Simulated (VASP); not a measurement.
# Ti2CuSb3 (P-4m2) in VASP: further runs

The runs below take Ti2CuSb3 through single point, with PBEsol.

Everything below comes from runs of VASP 6.6.1. Logs are shortened: lines on timing, memory, paths and dates and some standing lists are left out, and cuts for length are marked.

### 1 The cell of the first run

It takes space group P-4m2 (No. 115, tetragonal). The conventional cell has a = 3.674 Å, b = 3.674 Å, c = 7.997 Å, α = 90.00°, β = 90.00°, γ = 90.00°. Ti (site symmetry 2mm) has 7 Sb at 2.75 to 2.89 Å and 2 Cu at 2.79 Å and 4 Ti at 3.67 Å within 3.7 Å. Cu (site symmetry -4m2) has 8 Sb at 2.60 to 3.52 Å and 4 Ti at 2.79 Å and 4 Cu at 3.67 Å within 3.7 Å. Sb (site symmetry 2mm) has 5 Ti at 2.75 to 2.89 Å and 10 Sb at 3.27 to 3.67 Å and 2 Cu at 3.52 Å within 3.7 Å. Sb (site symmetry -4m2) has 4 Cu at 2.60 Å and 4 Ti at 2.79 Å and 8 Sb at 3.52 to 3.67 Å within 3.7 Å.

### 2 Single point, PBEsol (17.99 Å³/atom)

Contents of INCAR:

```
PREC = Accurate
ENCUT = 520
EDIFF = 1E-7
ISMEAR = 0
SIGMA = 0.1
LREAL = False
LASPH = True
NELM = 80
ALGO = Normal
ISIF = 2
LWAVE = False
LCHARG = False
GGA = PS
NBANDS = 34
```

Contents of KPOINTS:

```
Automatic mesh
0
Gamma
  10 10 6
```

Contents of POSCAR:

```
Ti2CuSb3
1.0
    3.6740508801      0.0000000000      0.0000000000
    0.0000000000      3.6740508801      0.0000000000
    0.0000000000      0.0000000000      7.9965343874
Ti Cu Sb
2 1 3
Direct
    0.0000000000      0.5000000000      0.7376035699
    0.5000000000      0.0000000000      0.2623964301
    0.0000000000      0.0000000000      0.0000000000
    0.0000000000      0.5000000000      0.3760994241
    0.5000000000      0.0000000000      0.6239005759
    0.5000000000      0.5000000000      0.0000000000
```

Potentials or basis: VASP PAW PBE potentials, release 64 (Ti_sv, Cu, Sb).

Command:

```bash
cat potpaw_PBE.64/Ti_sv/POTCAR potpaw_PBE.64/Cu/POTCAR potpaw_PBE.64/Sb/POTCAR > POTCAR
mpirun -np 1 vasp_std > vasp.out
```

OUTCAR:

```text
PREC = Accurate
   ENCUT = 520
   EDIFF = 1E-7
   ISMEAR = 0
   LREAL = False
   LASPH = True
   NELM = 80
   ISIF = 2
   GGA = PS

 ion  position               nearest neighbor table
   1  0.000  0.500  0.738-   5 2.75   5 2.75   5 2.75   5 2.75   3 2.79   6 2.79   6 2.79   3 2.79
                             4 2.89
   2  0.500  0.000  0.262-   4 2.75   4 2.75   4 2.75   4 2.75   6 2.79   3 2.79   6 2.79   3 2.79
                             5 2.89
   3  0.000  0.000  0.000-   6 2.60   6 2.60   6 2.60   6 2.60   2 2.79   2 2.79   1 2.79   1 2.79

   4  0.000  0.500  0.376-   2 2.75   2 2.75   2 2.75   2 2.75   1 2.89   5 3.27   5 3.27   5 3.27
                             5 3.27   6 3.52   6 3.52
   5  0.500  0.000  0.624-   1 2.75   1 2.75   1 2.75   1 2.75   2 2.89   4 3.27   4 3.27   4 3.27
                             4 3.27   6 3.52   6 3.52
   6  0.500  0.500  0.000-   3 2.60   3 2.60   3 2.60   3 2.60   2 2.79   1 2.79   1 2.79   2 2.79
                             4 3.52   5 3.52   4 3.52   5 3.52

  LATTYP: Found a simple tetragonal cell.
 ALAT       =     3.6740508801
 C/A-ratio  =     2.1764898333

  Lattice vectors:

 A1 = (   3.6740508801,   0.0000000000,   0.0000000000)
 A2 = (   0.0000000000,   3.6740508801,   0.0000000000)
 A3 = (   0.0000000000,   0.0000000000,   7.9965343874)

Analysis of symmetry for initial positions (statically):
=====================================================================
 Subroutine PRICEL returns:
 Original cell was already a primitive cell.

 Routine SETGRP: Setting up the symmetry group for a
 simple tetragonal supercell.

 Subroutine GETGRP returns: Found  8 space group operations
 (whereof  8 operations were pure point group operations)
 out of a pool of 16 trial point group operations.

The static configuration has the point symmetry D_2d.

Analysis of symmetry for dynamics (positions and initial velocities):
=====================================================================
 Subroutine PRICEL returns:
 Original cell was already a primitive cell.

 Routine SETGRP: Setting up the symmetry group for a
 simple tetragonal supercell.

 Subroutine GETGRP returns: Found  8 space group operations
 (whereof  8 operations were pure point group operations)
 out of a pool of 16 trial point group operations.

The dynamic configuration has the point symmetry D_2d.

 Subroutine INISYM returns: Found  8 space group operations
 (whereof  8 operations are pure point group operations),
 and found     1 'primitive' translations

----------------------------------------------------------------------------------------

                                     Primitive cell

  volume of cell :     107.9424

  direct lattice vectors                    reciprocal lattice vectors
     3.674050880  0.000000000  0.000000000     0.272179138  0.000000000  0.000000000
     0.000000000  3.674050880  0.000000000     0.000000000  0.272179138  0.000000000
     0.000000000  0.000000000  7.996534387     0.000000000  0.000000000  0.125054174

  length of vectors
     3.674050880  3.674050880  7.996534387     0.272179138  0.272179138  0.125054174

  position of ions in fractional coordinates (direct lattice)
     0.000000000  0.500000000  0.737603570
     0.500000000  0.000000000  0.262396430
     0.000000000  0.000000000  0.000000000
     0.000000000  0.500000000  0.376099424
     0.500000000  0.000000000  0.623900576
     0.500000000  0.500000000  0.000000000

  ion indices of the primitive-cell ions
   primitive index   ion index
                 1           1
                 2           2
                 3           3
                 4           4
                 5           5
                 6           6

----------------------------------------------------------------------------------------

 KPOINTS: Automatic mesh

Automatic generation of k-mesh.
 Grid dimensions read from file:
 generate k-points for:   10   10    6

 Generating k-lattice:

  Cartesian coordinates                     Fractional coordinates (reciprocal lattice)
[... 44 lines left out ...]
 Gauss-broadening in eV      SIGMA  =   0.10
  energy-cutoff  :      520.00
  volume of cell :      107.94
 maximum number of plane-waves:      2940
 NGX is ok and might be reduce to    28
   NGX = 13   NGY = 13   NGZ = 29

 number of electron      50.0000021 magnetization

 Free energy of the ion-electron system (eV)
  ---------------------------------------------------
  ext. energy  EPLUGINS =         0.00000000
  ---------------------------------------------------
  free energy    TOTEN  =       -36.64548344 eV

  energy without entropy =      -36.62049052  energy(sigma->0) =      -36.63298698

 E-fermi :  10.0200     XC(G=0): -11.6887

 val. band max:       10.0183060368   @ k =   0.2000   0.0000   0.0000
 cond. band min:      10.0199885525   @ k =   0.2000   0.2000   0.1667
 fundamental gap:      0.0016825156
 Fermi energy:        10.0199556378

 k-point     1 :       0.0000    0.0000    0.0000
  band No.  band energies     occupation
      1     -46.4698      2.00000
      2     -46.4693      2.00000
      3     -22.9085      2.00000
      4     -22.8960      2.00000
      5     -22.8886      2.00000
      6     -22.8886      2.00000
[... 26 lines left out ...]
     33      13.0886      0.00000
     34      14.0129      0.00000

 k-point     2 :       0.1000    0.0000    0.0000
  band No.  band energies     occupation
      1     -46.4696      2.00000
      2     -46.4691      2.00000
      3     -22.9077      2.00000
      4     -22.8958      2.00000
      5     -22.8927      2.00000
      6     -22.8879      2.00000
[... 26 lines left out ...]
     33      13.2487      0.00000
     34      14.1019      0.00000

 k-point     3 :       0.2000    0.0000    0.0000
  band No.  band energies     occupation
      1     -46.4689      2.00000
      2     -46.4685      2.00000
      3     -22.9061      2.00000
      4     -22.9030      2.00000
      5     -22.8954      2.00000
      6     -22.8862      2.00000
[... 26 lines left out ...]
     33      14.0177      0.00000
     34      14.1553      0.00000
[... 704 lines left out ...]
 k-point    23 :       0.1000    0.0000    0.1667
  band No.  band energies     occupation
      1     -46.4695      2.00000
      2     -46.4691      2.00000
      3     -22.9070      2.00000
      4     -22.8965      2.00000
      5     -22.8927      2.00000
      6     -22.8879      2.00000
[... 26 lines left out ...]
     33      13.3748      0.00000
     34      14.1819      0.00000

 k-point    24 :       0.2000    0.0000    0.1667
  band No.  band energies     occupation
      1     -46.4689      2.00000
      2     -46.4685      2.00000
      3     -22.9058      2.00000
      4     -22.9028      2.00000
      5     -22.8959      2.00000
      6     -22.8862      2.00000
[... 26 lines left out ...]
     33      13.6314      0.00000
     34      14.3299      0.00000

 [... further k-points ...]
[... 5 lines left out ...]
  --------------------------------------------------------------------------------------
  -------------------------------------------------------------------------------------
  Total        5.1982852      5.1982852      5.1582230      0.0000000      0.0000000      0.0000000
  in kB       77.1575697     77.1575697     76.5629316      0.0000000      0.0000000      0.0000000
  external PRESSURE =      76.9593570 kB  Pullay stress =       0.0000000 kB

 VOLUME and BASIS-vectors are now :
 -----------------------------------------------------------------------------
  energy-cutoff  :      520.00
  volume of cell :      107.94
      direct lattice vectors                 reciprocal lattice vectors
     3.674050880  0.000000000  0.000000000     0.272179138  0.000000000  0.000000000
     0.000000000  3.674050880  0.000000000     0.000000000  0.272179138  0.000000000
     0.000000000  0.000000000  7.996534387     0.000000000  0.000000000  0.125054174

 POSITION                                       TOTAL-FORCE (eV/Angst)
 -----------------------------------------------------------------------------------
      0.00000      1.83703      5.89827         0.000000     -0.000000      0.000720
      1.83703      0.00000      2.09826        -0.000000     -0.000000     -0.000720
      0.00000      0.00000      0.00000         0.000000      0.000000      0.000000
      0.00000      1.83703      3.00749         0.000000     -0.000000     -0.006747
      1.83703      0.00000      4.98904         0.000000     -0.000000      0.006747
      1.83703      1.83703      0.00000        -0.000000     -0.000000      0.000000
 -----------------------------------------------------------------------------------
    total drift:                                0.000000      0.000000     -0.000000

  FREE ENERGIE OF THE ION-ELECTRON SYSTEM (eV)
  ---------------------------------------------------
  free  energy   TOTEN  =       -36.6454834386 eV

  energy  without entropy=      -36.6204905191  energy(sigma->0) =      -36.63298698
```

Run time: 6.4 min. Hardware: 1 thread of Intel Xeon Platinum 8488C (Sapphire Rapids), shared host; peak memory 0.42 GiB.

Results:

| Item | Value |
| --- | --- |
| Free energy | -36.6455 eV |
| Pressure | 7.7 GPa |
| Largest force | 0.007 eV/Å |
| Band gap on the k mesh | zero (bands 25 and 26 overlap by 2.27 eV) |

Forces on the atoms (eV/Å):
```
Ti   0.000  0.000  0.001
Ti   0.000  0.000 -0.001
Cu   0.000  0.000  0.000
Sb   0.000  0.000 -0.007
Sb   0.000  0.000  0.007
Sb   0.000  0.000  0.000
```

Caveat: the cell stands under pressure; the PAW data sets were made with another functional, which shifts forces and pressure a little; spin-orbit coupling is left out, which moves the levels of the heavy elements.

### 3 Single point, PBEsol (18.56 Å³/atom)

This run uses another cell than the first one, of 18.56 Å³/atom.

Contents of INCAR:

```
SYSTEM = Ti2CuSb3
PREC = Accurate
ENCUT = 520
EDIFF = 1E-6
ISMEAR = 0
SIGMA = 0.1
LREAL = .FALSE.
LASPH = .TRUE.
NELM = 60
ALGO = Normal
ISIF = 2
LWAVE = .FALSE.
LCHARG = .FALSE.
GGA = PS
NBANDS = 34
```

Contents of KPOINTS:

```
Automatic mesh
0
G
  10 10 6
  0 0 0
```

Contents of POSCAR:

```
Ti2CuSb3
1.0
    3.7117960744      0.0000000000      0.0000000000
    0.0000000000      3.7117960744      0.0000000000
    0.0000000000      0.0000000000      8.0847725490
Ti Cu Sb
2 1 3
Direct
    0.0000000000      0.5000000000      0.7375652694
    0.5000000000      0.0000000000      0.2624347306
    0.0000000000      0.0000000000      0.0000000000
    0.0000000000      0.5000000000      0.3756894346
    0.5000000000      0.0000000000      0.6243105654
    0.5000000000      0.5000000000      0.0000000000
```

Potentials or basis: VASP PAW PBE potentials, release 64 (Ti_sv, Cu, Sb).

Command:

```bash
cat potpaw_PBE.64/Ti_sv/POTCAR potpaw_PBE.64/Cu/POTCAR potpaw_PBE.64/Sb/POTCAR > POTCAR
mpirun -np 1 vasp_std > vasp.out
```

It took 5.3 min on 1 thread of Intel Xeon Platinum 8488C (Sapphire Rapids), shared host; peak memory 0.42 GiB.

The run converged. Its results:

```yaml
Free_energy: -36.7668 eV
Pressure: 3.6 GPa
Largest_force: 0.003 eV/Å
Band_gap_on_the_k_mesh: zero (bands 25 and 26 overlap by 2.19 eV)
```

Forces on the atoms (eV/Å):
```
Ti   0.000  0.000  0.000
Ti   0.000  0.000  0.000
Cu   0.000  0.000  0.000
Sb   0.000  0.000 -0.003
Sb   0.000  0.000  0.003
Sb   0.000  0.000  0.000
```

Levels at points of the mesh, in eV from the Fermi level:
```csv
k point,band 21,band 22,band 23,band 24,band 25,band 26,band 27,band 28,band 29,band 30
"(0.00, 0.00, 0.00)",-1.09,-1.07,-1.07,-0.77,0.69,0.69,0.92,1.11,1.11,2.05
"(0.50, 0.00, 0.00)",-1.11,-1.07,-0.80,-0.76,0.42,0.47,0.83,1.68,1.70,2.58
"(0.50, 0.50, 0.00)",-2.33,-2.30,-1.88,-1.80,-1.80,-1.35,-0.03,1.87,1.87,2.03
"(0.00, 0.00, 0.50)",-1.19,-1.19,-0.95,-0.46,0.49,1.07,1.07,1.08,1.13,1.36
"(0.50, 0.00, 0.50)",-1.85,-1.23,-1.19,-0.16,0.23,0.56,0.99,1.70,1.77,2.74
"(0.50, 0.50, 0.50)",-2.40,-2.32,-1.69,-1.54,-1.24,-1.24,-0.07,1.82,1.82,1.87
```

Caveat: the cell stands under pressure; the PAW data sets were made with another functional, which shifts forces and pressure a little; spin-orbit coupling is left out, which moves the levels of the heavy elements.

### 4 Single point, PBEsol (19.71 Å³/atom)

This run uses another cell than the first one, of 19.71 Å³/atom.

Contents of INCAR:

```
  PREC = Accurate
  ENCUT = 520
  EDIFF = 1E-6
  ISMEAR = 0
  SIGMA = 0.1
  LREAL = F
  LASPH = T
  NELM = 80
  ALGO = Normal
  ISIF = 2
  LWAVE = F
  LCHARG = F
  GGA = PS
  NBANDS = 34
```

Contents of KPOINTS:

```
regular mesh
0
Gamma
  10 10 6
```

Contents of POSCAR:

```
Ti2CuSb3
1.0
    3.7848466620      0.0000000000      0.0000000000
    0.0000000000      3.7848466620      0.0000000000
    0.0000000000      0.0000000000      8.2566701350
Ti Cu Sb
2 1 3
Direct
    0.0000000000      0.5000000000      0.7374709108
    0.5000000000      0.0000000000      0.2625290892
    0.0000000000      0.0000000000      0.0000000000
    0.0000000000      0.5000000000      0.3746118224
    0.5000000000      0.0000000000      0.6253881776
    0.5000000000      0.5000000000      0.0000000000
```

Command:

```bash
cat potpaw_PBE.64/Ti_sv/POTCAR potpaw_PBE.64/Cu/POTCAR potpaw_PBE.64/Sb/POTCAR > POTCAR
mpirun -np 1 vasp_std > vasp.out
```

It took 5.5 min on 1 thread of Intel Xeon Platinum 8488C (Sapphire Rapids), shared host; peak memory 0.45 GiB.

It converged, with:

- Free energy: -36.7790 eV
- Pressure: -2.7 GPa
- Largest force: 0.006 eV/Å
- Band gap on the k mesh: zero (bands 25 and 26 overlap by 2.03 eV)

Forces in eV/Å, atoms in the order of the input:
```
Ti   0.000  0.000 -0.006
Ti   0.000  0.000  0.006
Cu   0.000  0.000  0.000
Sb   0.000  0.000  0.000
Sb   0.000  0.000  0.000
Sb   0.000  0.000  0.000
```

Levels at points of the mesh, in eV from the Fermi level:
```
           k point  band 23  band 24  band 25  band 26  band 27  band 28
(0.00, 0.00, 0.00)    -1.02    -0.69     0.61     0.61     0.88     1.01
(0.50, 0.00, 0.00)    -0.77    -0.76     0.38     0.45     0.78     1.54
(0.50, 0.50, 0.00)    -1.84    -1.71    -1.71    -1.28     0.00     1.72
(0.00, 0.00, 0.50)    -0.90    -0.43     0.38     0.94     0.94     0.99
(0.50, 0.00, 0.50)    -1.14    -0.15     0.22     0.51     0.92     1.56
(0.50, 0.50, 0.50)    -1.65    -1.48    -1.18    -1.18    -0.04     1.65
```

Caveat: the PAW data sets were made with another functional, which shifts forces and pressure a little; spin-orbit coupling is left out, which moves the levels of the heavy elements.

### 5 Single point, PBEsol (20.29 Å³/atom)

This run uses another cell than the first one, of 20.29 Å³/atom.

Contents of INCAR:

```
SYSTEM = Ti2CuSb3
PREC     = Accurate       ! precision mode
ENCUT    = 520            ! plane-wave cutoff, eV
EDIFF    = 1E-6           ! SCF threshold, eV
ISMEAR   = 0              ! smearing method
SIGMA    = 0.1            ! smearing width, eV
LREAL    = .False.        ! projectors in reciprocal space
LASPH    = .True.         ! aspherical terms in the spheres
NELM     = 80             ! most SCF steps
ALGO     = Normal         ! electronic algorithm
ISIF     = 2              ! what is computed and relaxed
LWAVE    = .False.        ! write WAVECAR
LCHARG   = .True.         ! write CHGCAR
GGA      = PS             ! functional
LELF     = .True.         ! ELF
LVHAR    = .True.       
NBANDS   = 34             ! bands
```

Contents of KPOINTS:

```
Automatic mesh
0
Gamma
  10 10 6
  0 0 0
```

Contents of POSCAR:

```
Ti2CuSb3
1.0
    3.8199041630      0.0000000000      0.0000000000
    0.0000000000      3.8199041630      0.0000000000
    0.0000000000      0.0000000000      8.3419046091
Ti Cu Sb
2 1 3
Direct
    0.0000000000      0.5000000000      0.7373361391
    0.5000000000      0.0000000000      0.2626638609
    0.0000000000      0.0000000000      0.0000000000
    0.0000000000      0.5000000000      0.3739583415
    0.5000000000      0.0000000000      0.6260416585
    0.5000000000      0.5000000000      0.0000000000
```

Command:

```bash
cat potpaw_PBE.64/Ti_sv/POTCAR potpaw_PBE.64/Cu/POTCAR potpaw_PBE.64/Sb/POTCAR > POTCAR
mpirun -np 1 vasp_std > vasp.out
```

Run time: 5.8 min. Hardware: 1 thread of Intel Xeon Platinum 8488C (Sapphire Rapids), shared host; peak memory 0.45 GiB.

The run converged. Its results:

- Free energy: -36.6928 eV
- Pressure: -5.3 GPa
- Largest force: 0.003 eV/Å
- Band gap on the k mesh: zero (bands 25 and 26 overlap by 1.96 eV)

Forces in eV/Å, atoms in the order of the input:
```
Ti   0.000  0.000 -0.003
Ti   0.000  0.000  0.003
Cu   0.000  0.000  0.000
Sb   0.000  0.000  0.001
Sb   0.000  0.000 -0.001
Sb   0.000  0.000  0.000
```

Levels at points of the mesh, in eV from the Fermi level:
| k point | band 22 | band 23 | band 24 | band 25 | band 26 | band 27 | band 28 | band 29 |
| --- | --- | --- | --- | --- | --- | --- | --- | --- |
| (0.00, 0.00, 0.00) | -1.01 | -0.99 | -0.66 | 0.58 | 0.58 | 0.86 | 0.97 | 0.97 |
| (0.50, 0.00, 0.00) | -1.00 | -0.76 | -0.75 | 0.36 | 0.44 | 0.76 | 1.48 | 1.48 |
| (0.50, 0.50, 0.00) | -2.16 | -1.83 | -1.66 | -1.66 | -1.25 | 0.01 | 1.65 | 1.65 |
| (0.00, 0.00, 0.50) | -1.10 | -0.87 | -0.42 | 0.33 | 0.88 | 0.88 | 0.95 | 0.99 |
| (0.50, 0.00, 0.50) | -1.16 | -1.12 | -0.15 | 0.21 | 0.49 | 0.88 | 1.50 | 1.55 |
| (0.50, 0.50, 0.50) | -2.15 | -1.64 | -1.45 | -1.15 | -1.15 | -0.03 | 1.57 | 1.57 |

Caveat: the cell stands under tension; the PAW data sets were made with another functional, which shifts forces and pressure a little; spin-orbit coupling is left out, which moves the levels of the heavy elements.

### 6 The runs side by side

```csv
cell,gap on the mesh (eV),pressure (GPa),largest force (eV/Å)
"a = 3.674, b = 3.674, c = 7.997 Å, 6 atoms, atomic positions A",none,7.7,0.01
"a = 3.712, b = 3.712, c = 8.085 Å, 6 atoms, atomic positions B",none,3.6,-
"a = 3.785, b = 3.785, c = 8.257 Å, 6 atoms, atomic positions C",none,-2.7,0.01
"a = 3.820, b = 3.820, c = 8.342 Å, 6 atoms, atomic positions D",none,-5.3,-
```

Alike in all rows: task single point; level PBEsol; potentials or basis VASP PAW PBE potentials, release 64 (Ti_sv, Cu, Sb); no spin polarisation; k mesh 10 × 10 × 6; cutoff (eV) 520; smearing gaussian 0.1 eV.

Caveats: the PAW data sets were made with another functional, which shifts forces and pressure a little; spin-orbit coupling is left out, which moves the levels of the heavy elements; the cell stands under pressure (at least some runs); the cell stands under tension (at least some runs).

Total energies depend on the potentials used, so only differences within one code and one set of settings carry meaning.
